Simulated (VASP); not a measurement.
# MgBr2 (P-1) in VASP: a series of runs

Runs on MgBr2. Level: PBEsol. Tasks: single point.

All numbers are computed with VASP 6.6.1; they aren't measurements. Logs are shortened: lines on timing, memory, paths and dates and some standing lists are left out, and cuts for length are marked.

### 1 The cell of the first run

The typed cell holds 3 atoms: a = 3.821 Å, b = 4.060 Å, c = 6.260 Å, α = 90.00°, β = 90.00°, γ = 126.31°.

### 2 Single point, PBEsol (strain -0.1500 x Voigt [0, 0, 0, 0, 0, 1], atoms carried along)

INCAR

```
  PREC = Accurate
  ENCUT = 520
  EDIFF = 1E-7
  ISMEAR = 0
  SIGMA = 0.05
  LREAL = F
  LASPH = T
  NELM = 100
  ALGO = Fast
  ISIF = 2
  LWAVE = F
  LCHARG = T
  GGA = PS
  LELF = T
  LVHAR = T
  NBANDS = 15
```

KPOINTS

```
regular mesh
0
Gamma
  9 9 4
```

POSCAR

```
MgBr2
1.0
    3.8100013907     -0.2857501043      0.0000000000
   -2.1524675448      3.4424330450      0.0000000000
    0.0000000000      0.0000000000      6.2600000000
Mg Br
1 2
Direct
    0.0000000000      0.0000000000      0.0000000000
    0.3333333333      0.6666666667      0.2500000000
    0.6666666667      0.3333333333      0.7500000000
```

Potentials or basis: VASP PAW PBE potentials, release 64 (Mg, Br).

Launch:

```
> cat potpaw_PBE.64/Mg/POTCAR potpaw_PBE.64/Br/POTCAR > POTCAR
> mpirun -np 1 vasp_std > vasp.out
```

OUTCAR:

```text
PREC = Accurate
   ENCUT = 520
   EDIFF = 1E-7
   ISMEAR = 0
   LREAL = F
   LASPH = T
   NELM = 100
   ISIF = 2
   GGA = PS

 ion  position               nearest neighbor table
   1  0.000  0.000  0.000-   3 2.59   2 2.59   3 2.70   2 2.70   2 2.82   3 2.82
   2  0.333  0.667  0.250-   1 2.59   1 2.70   1 2.82
   3  0.667  0.333  0.750-   1 2.59   1 2.70   1 2.82

  LATTYP: Found a simple monoclinic cell.
 ALAT       =     3.5653983842
 B/A-ratio  =     1.7557645248
 C/A-ratio  =     1.0716059136
 COS(beta)  =    -0.3973759173

  Lattice vectors:

 A1 = (   1.6575338459,   3.1566829407,   0.0000000000)
 A2 = (   0.0000000000,   0.0000000000,  -6.2600000000)
 A3 = (  -3.8100013907,   0.2857501043,   0.0000000000)

Analysis of symmetry for initial positions (statically):
=====================================================================
 Subroutine PRICEL returns:
 Original cell was already a primitive cell.

 Routine SETGRP: Setting up the symmetry group for a
 simple monoclinic supercell.

 Subroutine GETGRP returns: Found  2 space group operations
 (whereof  2 operations were pure point group operations)
 out of a pool of  4 trial point group operations.

The static configuration has the point symmetry S_2 .

Analysis of symmetry for dynamics (positions and initial velocities):
=====================================================================
 Subroutine PRICEL returns:
 Original cell was already a primitive cell.

 Routine SETGRP: Setting up the symmetry group for a
 simple monoclinic supercell.

 Subroutine GETGRP returns: Found  2 space group operations
 (whereof  2 operations were pure point group operations)
 out of a pool of  4 trial point group operations.

The dynamic configuration has the point symmetry S_2 .

 Subroutine INISYM returns: Found  2 space group operations
 (whereof  2 operations are pure point group operations),
 and found     1 'primitive' translations

----------------------------------------------------------------------------------------

                                     Primitive cell

  volume of cell :      78.2538

  direct lattice vectors                    reciprocal lattice vectors
     3.810001391 -0.285750104  0.000000000     0.275381274  0.172189044  0.000000000
    -2.152467545  3.442433045  0.000000000     0.022858899  0.304785314  0.000000000
     0.000000000  0.000000000  6.260000000     0.000000000  0.000000000  0.159744409

  length of vectors
     3.820701993  4.059982980  6.260000000     0.324782871  0.305641321  0.159744409

  position of ions in fractional coordinates (direct lattice)
     0.000000000  0.000000000  0.000000000
     0.333333333  0.666666667  0.250000000
     0.666666667  0.333333333  0.750000000

  ion indices of the primitive-cell ions
   primitive index   ion index
                 1           1
                 2           2
                 3           3

----------------------------------------------------------------------------------------

 KPOINTS: regular mesh

Automatic generation of k-mesh.
 Grid dimensions read from file:
 generate k-points for:    9    9    4

 Generating k-lattice:

  Cartesian coordinates                     Fractional coordinates (reciprocal lattice)
     0.030597919  0.019132116  0.000000000     0.111111111  0.000000000  0.000000000
     0.002539878  0.033865035  0.000000000     0.000000000  0.111111111  0.000000000
     0.000000000  0.000000000  0.039936102     0.000000000  0.000000000  0.250000000

  Length of vectors
     0.036086986  0.033960147  0.039936102

  Shift w.r.t. Gamma in fractional coordinates (k-lattice)
     0.000000000  0.000000000  0.000000000

 Subroutine IBZKPT returns following result:
 ===========================================

 Found    163 irreducible k-points:

 Following reciprocal coordinates:
            Coordinates               Weight
  0.000000  0.000000  0.000000      1.000000
  0.111111  0.000000  0.000000      2.000000
  0.222222  0.000000  0.000000      2.000000
  0.333333  0.000000  0.000000      2.000000
  0.444444  0.000000  0.000000      2.000000
 -0.000000  0.111111  0.000000      2.000000
[... 16 lines left out ...]
 -0.111111  0.222222  0.000000      2.000000
  0.000000  0.333333  0.000000      2.000000
 [... further k-points ...]
   k-points           NKPTS =    163   k-points in BZ     NKDIM =    163   number of bands    NBANDS=     15
   number of dos      NEDOS =    301   number of ions     NIONS =      3
   total plane-waves  NPLWV =  40320
   dimension x,y,z NGX =    28 NGY =   30 NGZ =   48
   dimension x,y,z NGXF=    56 NGYF=   60 NGZF=   96
   ions per type =               1   2
   NGX,Y,Z   is equivalent  to a cutoff of  12.18, 12.28, 12.75 a.u.
   NGXF,Y,Z  is equivalent  to a cutoff of  24.37, 24.57, 25.49 a.u.
 SYSTEM =  unknown system
   PREC   = accura    normal or accurate (medium, high low for compatibility)
   ISTART =      0    job   : 0-new  1-cont  2-samecut
   ICHARG =      2    charge: 1-file 2-atom 10-const
   ISPIN  =      1    spin polarized calculation?
   LNONCOLLINEAR =      F non collinear calculations
   LSORBIT =      F    spin-orbit coupling
   LASPH  =      T    aspherical Exc in radial PAW
   ENCUT  =  520.0 eV  38.22 Ry    6.18 a.u.   7.10  7.55 11.64*2*pi/ulx,y,z
   NELM   =    100;   NELMIN=  2; NELMDL= -5     # of ELM steps
   EDIFF  = 0.1E-06   stopping-criterion for ELM
   LREAL  =      F    real-space projection
   EDIFFG = 0.1E-05   stopping-criterion for IOM
   NSW    =      0    number of steps for IOM
   IBRION =     -1    ionic relax: 0-MD 1-quasi-New 2-CG
   NFREE  =      0    steps in history (QN), initial steepest desc. (CG)
   ISIF   =      2    stress and relaxation
   ISYM   =      2    0-nonsym 1-usesym 2-fastsym
   POTIM  = 0.5000    time-step for ionic-motion
   TEBEG  =    0.0;   TEEND  =   0.0 temperature during run
   PSTRESS=    0.0 pullay stress
   NELECT =      16.0000    total number of electrons
   NUPDOWN=      -1.0000    fix difference up-down
   EMIN   =  10.00;   EMAX   =-10.00  energy-range for DOS
   EFERMI =   0.00;   METHOD = LEGACY
   ISMEAR =     0;   SIGMA  =   0.05  broadening in eV -4-tet -1-fermi 0-gaus
   EFERMI_NEDOS =   21; number of points for ismear=-14 and -15
   IALGO  =     68    algorithm
   IMIX   =      4    mixing-type and parameters
     AMIX     =   0.40;   BMIX     =  1.00
     AMIX_MAG =   1.60;   BMIX_MAG =  1.00
  volume/ion in A,a.u.               =      26.08       176.03
  Fermi-wavevector in a.u.,A,eV,Ry     =   0.964450  1.822546 12.655645  0.930164
  Thomas-Fermi vector in A             =   2.094082
   LORBIT       =      0    0 simple, 1 ext, 2 COOP (PROOUT), +10 PAW based schemes
   GGA     = PS    functional components
   LHFCALC =     F    Hartree Fock is set to
   AEXX    =    0.0000 exact exchange contribution
   IVDW    =     0    specifies the selected vdW correction
   LEPSILON=     F    determine dielectric tensor
   LRPA    =     F    only Hartree local field effects (RPA)
 non-spin polarized calculation
 RMM-DIIS sequential band-by-band and
 Gauss-broadening in eV      SIGMA  =   0.05
  energy-cutoff  :      520.00
  volume of cell :       78.25
 maximum number of plane-waves:      2134
   NGX = 15   NGY = 15   NGZ = 23

 number of electron      16.0000001 magnetization

 Free energy of the ion-electron system (eV)
  ---------------------------------------------------
  ext. energy  EPLUGINS =         0.00000000
  ---------------------------------------------------
  free energy    TOTEN  =        -9.80193804 eV

  energy without entropy =       -9.80193804  energy(sigma->0) =       -9.80193804

 E-fermi :   0.8579     XC(G=0):  -8.6827

 val. band max:        0.6303939899   @ k =   0.0000   0.0000   0.0000
 cond. band min:       4.3910812822   @ k =   0.0000   0.0000   0.0000
 fundamental gap:      3.7606872922
 Fermi energy:         0.8579053799

 k-point     1 :       0.0000    0.0000    0.0000
  band No.  band energies     occupation
      1     -13.5473      2.00000
      2     -12.9006      2.00000
      3      -3.2770      2.00000
      4      -0.3982      2.00000
      5      -0.0419      2.00000
      6       0.2287      2.00000
      7       0.3191      2.00000
      8       0.6304      2.00000
      9       4.3911      0.00000
     10       6.0142      0.00000
     11       8.6434      0.00000
     12       9.6987      0.00000
     13       9.8275      0.00000
     14      10.4769      0.00000
     15      11.2202      0.00000

 k-point     2 :       0.1111    0.0000    0.0000
  band No.  band energies     occupation
      1     -13.4711      2.00000
      2     -12.8575      2.00000
      3      -3.1574      2.00000
      4      -0.5782      2.00000
      5      -0.3298      2.00000
      6      -0.0999      2.00000
      7       0.1465      2.00000
      8       0.3111      2.00000
      9       4.9663      0.00000
     10       6.4713      0.00000
     11       8.9406      0.00000
     12       9.0525      0.00000
     13       9.9631      0.00000
     14      10.3970      0.00000
     15      10.8029      0.00000
[... 365 lines left out ...]
      3      -3.0302      2.00000
      4      -1.1558      2.00000
      5      -0.8997      2.00000
      6      -0.1853      2.00000
      7       0.0287      2.00000
      8       0.3261      2.00000
      9       5.6772      0.00000
     10       7.2303      0.00000
     11       8.1428      0.00000
     12       9.2009      0.00000
     13       9.6831      0.00000
     14      10.2425      0.00000
     15      11.1668      0.00000

 k-point    24 :       0.0000    0.3333    0.0000
  band No.  band energies     occupation
      1     -13.0690      2.00000
      2     -12.6861      2.00000
      3      -2.7453      2.00000
      4      -2.2217      2.00000
      5      -1.6837      2.00000
      6      -0.7311      2.00000
      7      -0.1964      2.00000
      8       0.0513      2.00000
      9       6.0871      0.00000
     10       6.7781      0.00000
     11       7.6036      0.00000
     12       9.0718      0.00000
     13       9.6265      0.00000
     14      10.3132      0.00000
     15      11.0670      0.00000

 [... further k-points ...]

------------------------ aborting loop because EDIFF is reached ----------------------------------------

  FORCE on cell =-STRESS in cart. coord.  units (eV):
  Direction    XX          YY          ZZ          XY          YZ          ZX
  --------------------------------------------------------------------------------------
  -------------------------------------------------------------------------------------
  Total       -0.0804014      0.3318048     -0.6323117      1.5770460     -0.1611329     -0.1763778
  in kB       -1.6461472      6.7934095    -12.9460229     32.2886223     -3.2990526     -3.6111785
  external PRESSURE =      -2.5995869 kB  Pullay stress =       0.0000000 kB

 VOLUME and BASIS-vectors are now :
 -----------------------------------------------------------------------------
  energy-cutoff  :      520.00
  volume of cell :       78.25
      direct lattice vectors                 reciprocal lattice vectors
     3.810001391 -0.285750104  0.000000000     0.275381274  0.172189044  0.000000000
    -2.152467545  3.442433045  0.000000000     0.022858899  0.304785314  0.000000000
     0.000000000  0.000000000  6.260000000     0.000000000  0.000000000  0.159744409

 POSITION                                       TOTAL-FORCE (eV/Angst)
 -----------------------------------------------------------------------------------
      0.00000      0.00000      0.00000         0.000000      0.000000      0.000000
     -0.16498      2.19971      1.56500        -0.028233     -0.048387     -0.357553
      1.82251      0.95698      4.69500         0.028233      0.048387      0.357553
 -----------------------------------------------------------------------------------
    total drift:                                0.000000     -0.000000     -0.000000

  FREE ENERGIE OF THE ION-ELECTRON SYSTEM (eV)
  ---------------------------------------------------
  free  energy   TOTEN  =        -9.8019380440 eV

  energy  without entropy=       -9.8019380440  energy(sigma->0) =       -9.80193804
```

It took 2.3 min on 1 thread of Intel Xeon Platinum 8259CL at 2.50GHz (Skylake/Cascade Lake), shared host; peak memory 0.33 GiB.

Results:

- Free energy: -9.8019 eV
- Pressure: -0.3 GPa
- Largest force: 0.362 eV/Å
- Band gap on the k mesh: 3.76 eV, direct

Forces in eV/Å, atoms in the order of the input:
```
Mg   0.000  0.000  0.000
Br  -0.028 -0.048 -0.358
Br   0.028  0.048  0.358
```

Stress tensor (GPa, compression positive):
```
-0.16  3.23 -0.36
 3.23  0.68 -0.33
-0.36 -0.33 -1.29
```

Levels at points of the mesh, in eV from the valence-band top:
| k point | band 6 | band 7 | band 8 | band 9 | band 10 | band 11 |
| --- | --- | --- | --- | --- | --- | --- |
| (0.00, 0.00, 0.00) | -0.40 | -0.31 | 0.00 | 3.76 | 5.38 | 8.01 |
| (0.00, 0.00, 0.50) | -0.69 | -0.29 | -0.14 | 5.10 | 5.38 | 7.81 |

Caveat: the PAW data sets were made with another functional, which shifts forces and pressure a little; the cell's inner coordinates are idealised or old, which leaves forces on the atoms.

(Part 1 of 3 ends here.)
